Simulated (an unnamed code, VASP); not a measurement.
## Ga38NO56 (partly crystallised Ga2O3): VASP beside the unnamed code

Aim: how closely do two programs agree when they are given the same cell, functional and k mesh? Of the first pair: The structure shown is the start of the unnamed-code relaxation below; VASP solves that cell, so the two are compared at the walk's first step.

Method: plane waves, with VASP 6.6.1 beside it; RPBE, in the unnamed code.

### 1. The structure

The cell holds 95 atoms: 38 Ga, 56 O and 1 N. Cell: a = 10.645 Å, b = 10.645 Å, c = 10.645 Å, α = 90.0°, β = 90.0°, γ = 90.0°. It derives from Ga2O3 (partly crystallised Ga2O3). As first built, before any earlier steps moved the atoms or strained the cell (in the runner's words): 95 atoms (38 Fe, 57 O) placed at random at 4.21 g/cm^3, melted at 5000 K for 10 ps at fixed volume with the Morse and Coulomb pair potential with partial charges (Pedone, Malavasi, Menziani, Cormack and Segre, J. Phys. Chem. B 110, 11780 (2006)). Quenched from 5000 K to 300 K at 50 K/ps and fixed volume, held 5 ps, then minimised at fixed cell. Then Fe was replaced by Ga and the cell scaled by 1.003 (the potential has no terms for the new elements, so the cell is a start for a DFT relaxation). Nearest the centre at fractional (0.348, 0.178, 0.899): N95 at 0.00 Å, Ga6 at 1.96 Å, Ga34 at 1.98 Å, Ga15 at 2.06 Å, Ga21 at 2.50 Å, O77 at 2.67 Å, O83 at 2.67 Å, O93 at 2.73 Å.

### 2. The unnamed code: relaxation, RPBE

The unnamed code runs on its default PAW (the set named soft_2) files.

The two programs are compared at the cell with which this relaxation starts, whose forces are those of its first step.

input.yaml

```yaml
crystal:
  lattice:
    - [10.64534, 0.0, 0.0]
    - [0.0, 10.64534, 0.0]
    - [0.0, 0.0, 10.64534]
  atoms:
    - { symbol: Ga, position: [0.22548, 0.77562, 0.01335] }
    - { symbol: Ga, position: [0.58782, 0.33719, 0.65363] }
    - { symbol: Ga, position: [0.53321, 0.37681, 0.92112] }
    - { symbol: Ga, position: [0.2289, 0.05645, 0.49699] }
    - { symbol: Ga, position: [0.54982, 0.86353, 0.51747] }
    - { symbol: Ga, position: [0.41536, 0.1112, 0.05733], spin: 0.6 }
    - { symbol: Ga, position: [0.51139, 0.85587, 0.91683] }
    - { symbol: Ga, position: [0.25864, 0.53379, 0.85608] }
    - { symbol: Ga, position: [0.32597, 0.59421, 0.54757] }
    - { symbol: Ga, position: [0.8075, 0.30854, 0.3991] }
    - { symbol: Ga, position: [0.5986, 0.60059, 0.38302] }
    - { symbol: Ga, position: [0.12571, 0.26116, 0.25961] }
    - { symbol: Ga, position: [0.07591, 0.78785, 0.39588] }
    - { symbol: Ga, position: [0.0237, 0.93768, 0.66689] }
    - { symbol: Ga, position: [0.18967, 0.26166, 0.97181], spin: 0.6 }
    - { symbol: Ga, position: [0.83038, 0.68064, 0.57848] }
    - { symbol: Ga, position: [0.81102, 0.81771, 0.84439] }
    - { symbol: Ga, position: [0.8835, 0.56976, 0.30516] }
    - { symbol: Ga, position: [0.2742, 0.28897, 0.67351] }
    - { symbol: Ga, position: [0.77288, 0.10338, 0.58665] }
    - { symbol: Ga, position: [0.51821, 0.10271, 0.75639] }
    - { symbol: Ga, position: [0.15815, 0.00226, 0.14225] }
    - { symbol: Ga, position: [0.89, 0.32043, 0.13275] }
    - { symbol: Ga, position: [0.64653, 0.59783, 0.78137] }
    - { symbol: Ga, position: [0.88478, 0.0289, 0.28886] }
    - { symbol: Ga, position: [0.72276, 0.07201, 0.02235] }
    - { symbol: Ga, position: [0.93861, 0.77608, 0.13868] }
    - { symbol: Ga, position: [0.57976, 0.3418, 0.21459] }
    - { symbol: Ga, position: [0.60636, 0.88112, 0.22612] }
    - { symbol: Ga, position: [0.32886, 0.77566, 0.3049] }
    - { symbol: Ga, position: [0.48819, 0.08759, 0.36181] }
    - { symbol: Ga, position: [0.1443, 0.52243, 0.14078] }
    - { symbol: Ga, position: [0.92927, 0.12059, 0.8686] }
    - { symbol: Ga, position: [0.24652, 0.03543, 0.83604], spin: 0.6 }
    - { symbol: Ga, position: [0.46252, 0.61198, 0.08203] }
    - { symbol: Ga, position: [0.33677, 0.36555, 0.39724] }
    - { symbol: Ga, position: [0.74063, 0.61023, 0.07138] }
    - { symbol: Ga, position: [0.31641, 0.7952, 0.72821] }
    - { symbol: O, position: [0.8463, 0.48681, 0.13337] }
    - { symbol: O, position: [0.09585, 0.93396, 0.50959] }
    - { symbol: O, position: [0.2482, 0.62632, 0.70674] }
    - { symbol: O, position: [0.85562, 0.12393, 0.43183] }
    - { symbol: O, position: [0.42646, 0.7578, 0.59723] }
    - { symbol: O, position: [0.52529, 0.48133, 0.72992] }
    - { symbol: O, position: [0.7719, 0.7025, 0.22309] }
    - { symbol: O, position: [0.20882, 0.1247, 0.66493] }
    - { symbol: O, position: [0.26078, 0.41526, 0.55081] }
    - { symbol: O, position: [0.75287, 0.98208, 0.16983] }
    - { symbol: O, position: [0.45299, 0.51597, 0.44615] }
    - { symbol: O, position: [0.23253, 0.4162, 0.25873] }
    - { symbol: O, position: [0.07343, 0.86112, 0.05817] }
    - { symbol: O, position: [0.09583, 0.12219, 0.9103] }
    - { symbol: O, position: [0.50356, 0.76475, 0.33106] }
    - { symbol: "N", position: [0.348, 0.1776, 0.89909], spin: 0.6 }
    - { symbol: O, position: [0.15416, 0.60624, 0.97896] }
    - { symbol: O, position: [0.48002, 0.02062, 0.19811] }
    - { symbol: O, position: [0.56517, 0.0287, 0.95242] }
    - { symbol: O, position: [0.63749, 0.5306, 0.95129] }
    - { symbol: O, position: [0.39291, 0.48389, 0.97139] }
    - { symbol: O, position: [0.94866, 0.86772, 0.29559] }
    - { symbol: O, position: [0.82812, 0.98086, 0.90849] }
    - { symbol: O, position: [0.8357, 0.21184, 0.99413] }
    - { symbol: O, position: [0.44417, 0.23095, 0.63863] }
    - { symbol: O, position: [0.56176, 0.7709, 0.07341] }
    - { symbol: O, position: [0.96347, 0.34779, 0.30998] }
    - { symbol: O, position: [0.725, 0.27822, 0.5618] }
    - { symbol: O, position: [0.56146, 0.5207, 0.20589] }
    - { symbol: O, position: [0.52596, 0.26839, 0.06553] }
    - { symbol: O, position: [0.75088, 0.48886, 0.39847] }
[... 18 lines left out ...]
    - { symbol: O, position: [0.36803, 0.74238, 0.89699] }
    - { symbol: O, position: [0.73621, 0.26517, 0.23754] }
    - { symbol: O, position: [0.22335, 0.2037, 0.39925] }
    - { symbol: O, position: [0.48378, 0.26674, 0.34739] }
    - { symbol: O, position: [0.85351, 0.72223, 0.98543] }
    - { symbol: O, position: [0.02134, 0.11108, 0.20574] }
    - { symbol: O, position: [0.2892, 0.95539, 0.01271] }
    - { symbol: O, position: [0.21208, 0.90474, 0.2861] }
magnetization:
  spin_polarized: true
kpoints:
  mp_grid: { grid: [1, 1, 1] }
hamiltonian:
  xc: rpbe
scf:
  occupations: { method: fermi_dirac, width: 0.025 }
  lower_state_search: "off"
output:
  forces: true
  eigenvalues: true
relax:
  f_tol: 0.05
  max_steps: 90
```

Launch:

```sh
$ dft run input.yaml --threads 4 --pin off --max-ram 8192MiB --backend cpu --events-out ev --progress --plain --runs-dir out
```

Numbers of over 12 decimals in the logs are rounded to 6 here.

Output:

```text
Engine: dft, x86_64-unknown-linux-gnu
Pseudopotentials: kind: paw
Pseudopotential: Ga, paw, valence charge 13, recommended cutoff 420 eV (normal), Ga.paw
Pseudopotential: O, paw, valence charge 6, recommended cutoff 420 eV (normal), O.paw
Pseudopotential: N, paw, valence charge 5, recommended cutoff 420 eV (normal), N.paw
Functional definition: RPBE
  parameter kappa = 0.804
  parameter beta = 0.066725
  exchange = rpbe_x(kappa = kappa, mu = beta*pi^2/3)
  correlation = pbe_c(beta = beta)
Crystal: 95 atoms, lattice volume = 1206.365 Å³
Basis set: ecut = 420 eV, 23583 PW (Γ), exchange–correlation on 144×144×144 points (8 copies of the dense FFT grid, shifted against one another)
Bands: 514, of which v1, the nominal top of the filled ones, is band 418 counted from 1 (417 counted from 0)
Symmetry: 1 space group operations
Space group: P1 (ITA 1), of the structure as read, at distance tolerance 1.1e-4 Å
Magnetic group: BNS 1.1 (UNI 1), of the structure as read, at distance tolerance 1.1e-4 Å
k-points: 1
Non-local potential: Ga, projectors of the file, l = 0: 2, l = 1: 2, l = 2: 3, l = 3: 1
Non-local potential: O, projectors of the file, l = 0: 2, l = 1: 2, l = 2: 1
Non-local potential: N, projectors of the file, l = 0: 2, l = 1: 2, l = 2: 1
PAW form: soft (Blöchl's): semilocal exchange-correlation on the pseudo side does not see the compensation charge
PAW frozen core: Ga, regenerated for the run's functional, and the local potential with it (the file was generated under x = pbe(κ = 0.804, μ = 0.219515), c = pbe(β = 0.066725))
PAW frozen core: O, regenerated for the run's functional, and the local potential with it (the file was generated under x = pbe(κ = 0.804, μ = 0.219515), c = pbe(β = 0.066725))
PAW frozen core: N, regenerated for the run's functional, and the local potential with it (the file was generated under x = pbe(κ = 0.804, μ = 0.219515), c = pbe(β = 0.066725))
PAW one-centre angular grid: Ga, 590 points (default); XC on 64 Gauss nodes
PAW one-centre angular grid: O, 110 points (default); XC on 64 Gauss nodes
PAW one-centre angular grid: N, 110 points (default); XC on 64 Gauss nodes
Initial density: superposition of atomic densities (chi_scale 0.1, normalization cell, long waves kept (reshape's long-wave potential 0.41 eV rms))
Starting moments: Σ|m| = 2.4 μB on 4 of 95 sites
Initial wavefunctions: pseudopotential atomic-orbital guess
Functional: x = rpbe, c = pbe(β = 0.066725)
SCF iter   1: F=—  HF=-176269.030063 eV  |F-HF|=—  |Δ(HF+E_count)|=         —  Δρ=5.79e-2 (↑4.99e-2 ↓5.79e-2)  dr2=8.87e1  dr2_m=2.45e0  M=0.002 μB ∫|m|=0.254 μB  β_m=0.30  ethr=3.10e-3  ⟨swp⟩=6.0  Hψ=3343  notcnv=0  defer=151
preconditioner: auto → Resta (q_TF=auto, 2.566 Å⁻¹)  ε∞=3.9  [insulator: Δε(μ)=1.973 eV  Ē_g=18.033 eV  σ=0.025 eV  W_gap=0.59  n_scr=340 (ndim 8)  ℏωp=30.9 eV  f_vac=0.076  D(μ)=25.95/eV (n_scr^D=170)  ε∞_Penn≈3.9]
spin=Collinear: Resta preconditioning applied to the charge; magnetization (m = ρ↑ − ρ↓) channel mixes plain (no charge-response kernel on spin).
SCF iter   2: F=—  HF=-176252.094141 eV  |F-HF|=—  |Δ(HF+E_count)|=    1.69e1  Δρ=3.67e-2 (↑3.22e-2 ↓3.67e-2)  dr2=3.23e1  dr2_m=1.16e0  M=0.368 μB ∫|m|=0.453 μB  β_m=0.30  ethr=3.10e-3  ⟨swp⟩=2.0  Hψ=1922  notcnv=0  defer=178
SCF iter   3: F=—  HF=-176244.780951 eV  |F-HF|=—  |Δ(HF+E_count)|=    7.31e0  Δρ=1.83e-2 (↑1.43e-2 ↓1.83e-2)  dr2=7.05e0  dr2_m=7.10e-1  M=0.997 μB ∫|m|=1.075 μB  β_m=0.30  ethr=3.10e-3  ⟨swp⟩=3.0  Hψ=1805  notcnv=0  defer=178
SCF iter   4: F=—  HF=-176243.795120 eV  |F-HF|=—  |Δ(HF+E_count)|=   9.86e-1  Δρ=1.24e-2 (↑9.63e-3 ↓1.24e-2)  dr2=2.87e0  dr2_m=3.68e-1  M=1.000 μB ∫|m|=1.048 μB  β_m=0.30  ethr=8.44e-4  ⟨swp⟩=2.0  Hψ=1542  notcnv=0  defer=178
SCF iter   5: F=—  HF=-176243.430978 eV  |F-HF|=—  |Δ(HF+E_count)|=   3.64e-1  Δρ=5.42e-3 (↑5.42e-3 ↓5.03e-3)  dr2=4.24e-1  dr2_m=1.87e-1  M=1.000 μB ∫|m|=1.047 μB  β_m=0.30  ethr=3.44e-4  ⟨swp⟩=2.5  Hψ=1759  notcnv=0  defer=178
SCF iter   6: F=—  HF=-176243.620904 eV  |F-HF|=—  |Δ(HF+E_count)|=   1.90e-1  Δρ=3.93e-3 (↑3.56e-3 ↓3.93e-3)  dr2=1.98e-1  dr2_m=1.10e-1  M=1.000 μB ∫|m|=1.069 μB  β_m=0.30  ethr=5.07e-5  ⟨swp⟩=2.0  Hψ=1755  notcnv=0  defer=178
SCF iter   7: F=—  HF=-176243.721703 eV  |F-HF|=—  |Δ(HF+E_count)|=   1.01e-1  Δρ=2.69e-3 (↑2.69e-3 ↓2.54e-3)  dr2=6.19e-2  dr2_m=5.83e-2  M=1.000 μB ∫|m|=1.079 μB  β_m=0.30  ethr=2.38e-5  ⟨swp⟩=2.0  Hψ=1755  notcnv=0  defer=178
SCF iter   8: F=—  HF=-176243.774928 eV  |F-HF|=—  |Δ(HF+E_count)|=   5.32e-2  Δρ=1.89e-3 (↑1.89e-3 ↓1.62e-3)  dr2=1.25e-2  dr2_m=3.14e-2  M=1.000 μB ∫|m|=1.089 μB  β_m=0.30  ethr=7.41e-6  ⟨swp⟩=2.0  Hψ=1588  notcnv=0  defer=178
Mixer restart at iter 8: flushing history
[...]
--- Relaxed structure (5 steps of the walk, 5 accepted, 0 SCFs on fresh bases) ---
  F+E_penalty+E_count = -176243.94024931 eV   max|allowed force component| = 3.966e-2 eV/Å
  atoms:
    - { symbol: Ga, position: [0.225763, 0.775089, 0.012378] }
    - { symbol: Ga, position: [0.585012, 0.335821, 0.654489] }
    - { symbol: Ga, position: [0.534938, 0.378016, 0.922874] }
    - { symbol: Ga, position: [0.227769, 0.055370, 0.493367] }
    - { symbol: Ga, position: [0.550433, 0.864682, 0.519936] }
    - { symbol: Ga, position: [0.419733, 0.114578, 0.060834] }
    - { symbol: Ga, position: [0.510709, 0.855358, 0.916817] }
    - { symbol: Ga, position: [0.260145, 0.533838, 0.855117] }
    - { symbol: Ga, position: [0.326197, 0.594905, 0.546726] }
    - { symbol: Ga, position: [0.808737, 0.308382, 0.400466] }
    - { symbol: Ga, position: [0.598910, 0.601198, 0.383582] }
    - { symbol: Ga, position: [0.125434, 0.261429, 0.259496] }
    - { symbol: Ga, position: [0.075816, 0.787119, 0.395499] }
    - { symbol: Ga, position: [0.022654, 0.939250, 0.665676] }
    - { symbol: Ga, position: [0.188242, 0.260774, 0.970749] }
    - { symbol: Ga, position: [0.830948, 0.680715, 0.578333] }
    - { symbol: Ga, position: [0.811358, 0.817243, 0.844400] }
    - { symbol: Ga, position: [0.883817, 0.568984, 0.305037] }
    - { symbol: Ga, position: [0.269038, 0.289500, 0.669388] }
    - { symbol: Ga, position: [0.770603, 0.102449, 0.586130] }
    - { symbol: Ga, position: [0.516411, 0.101189, 0.760826] }
    - { symbol: Ga, position: [0.159865, 0.00326886, 0.142491] }
    - { symbol: Ga, position: [0.890141, 0.319513, 0.133099] }
    - { symbol: Ga, position: [0.647642, 0.597163, 0.780782] }
[...]
- { symbol: Ga, position: [0.489627, 0.087757, 0.362865] }
    - { symbol: Ga, position: [0.144821, 0.522182, 0.139809] }
    - { symbol: Ga, position: [0.926430, 0.120874, 0.867830] }
    - { symbol: Ga, position: [0.244050, 0.037244, 0.831047] }
    - { symbol: Ga, position: [0.462382, 0.612489, 0.082895] }
    - { symbol: Ga, position: [0.337059, 0.366468, 0.395445] }
    - { symbol: Ga, position: [0.741436, 0.610316, 0.071324] }
    - { symbol: Ga, position: [0.316761, 0.795399, 0.727630] }
    - { symbol: O, position: [0.846127, 0.486077, 0.134018] }
    - { symbol: O, position: [0.094274, 0.933630, 0.508006] }
    - { symbol: O, position: [0.248680, 0.626754, 0.705902] }
    - { symbol: O, position: [0.856400, 0.123904, 0.432899] }
    - { symbol: O, position: [0.426747, 0.757522, 0.596212] }
    - { symbol: O, position: [0.525863, 0.481462, 0.730012] }
    - { symbol: O, position: [0.772185, 0.702478, 0.223072] }
    - { symbol: O, position: [0.204087, 0.124923, 0.660273] }
    - { symbol: O, position: [0.259525, 0.416438, 0.547904] }
    - { symbol: O, position: [0.753196, 0.981601, 0.170814] }
    - { symbol: O, position: [0.453374, 0.516183, 0.445981] }
    - { symbol: O, position: [0.233210, 0.416413, 0.256998] }
    - { symbol: O, position: [0.075651, 0.861149, 0.058447] }
    - { symbol: O, position: [0.091713, 0.121679, 0.910142] }
    - { symbol: O, position: [0.504060, 0.764804, 0.330252] }
    - { symbol: N, position: [0.342442, 0.176714, 0.903675] }
    - { symbol: O, position: [0.154727, 0.605347, 0.978293] }
    - { symbol: O, position: [0.482268, 0.021180, 0.198900] }
    - { symbol: O, position: [0.566490, 0.027527, 0.952294] }
    - { symbol: O, position: [0.639351, 0.530185, 0.951009] }
    - { symbol: O, position: [0.393970, 0.484196, 0.971676] }
    - { symbol: O, position: [0.949548, 0.867735, 0.294398] }
    - { symbol: O, position: [0.828450, 0.979573, 0.909615] }
    - { symbol: O, position: [0.833811, 0.211809, 0.994379] }
    - { symbol: O, position: [0.440330, 0.230297, 0.643157] }
[...]
- { symbol: O, position: [0.367184, 0.741403, 0.897426] }
    - { symbol: O, position: [0.737878, 0.264477, 0.239349] }
    - { symbol: O, position: [0.223474, 0.204654, 0.398636] }
    - { symbol: O, position: [0.484643, 0.267205, 0.348326] }
    - { symbol: O, position: [0.855057, 0.721672, 0.985369] }
    - { symbol: O, position: [0.020396, 0.111708, 0.205690] }
    - { symbol: O, position: [0.290692, 0.957200, 0.011540] }
    - { symbol: O, position: [0.213150, 0.906191, 0.286838] }
```

It took 2.3 min on 4 threads of Intel Xeon Platinum 8488C (Sapphire Rapids), shared host; peak memory 3.3 GiB.

(Part 1 of 2 ends here.)

[Lines on the potential files, build, host, timing and source positions are cut from VASP's logs without a mark.]

[Logs are printed without paths, hosts, clocks, repeated set-up lines and the standing remarks that a program may print on its own settings, such as how far it seeks lower states.]

[Hosts, paths, dates, database ids (printed as entryN), source tags and the programs' standing remarks are cut or masked in the printed files.]

[VASP runs that did not converge can be left out without a line of their own.]
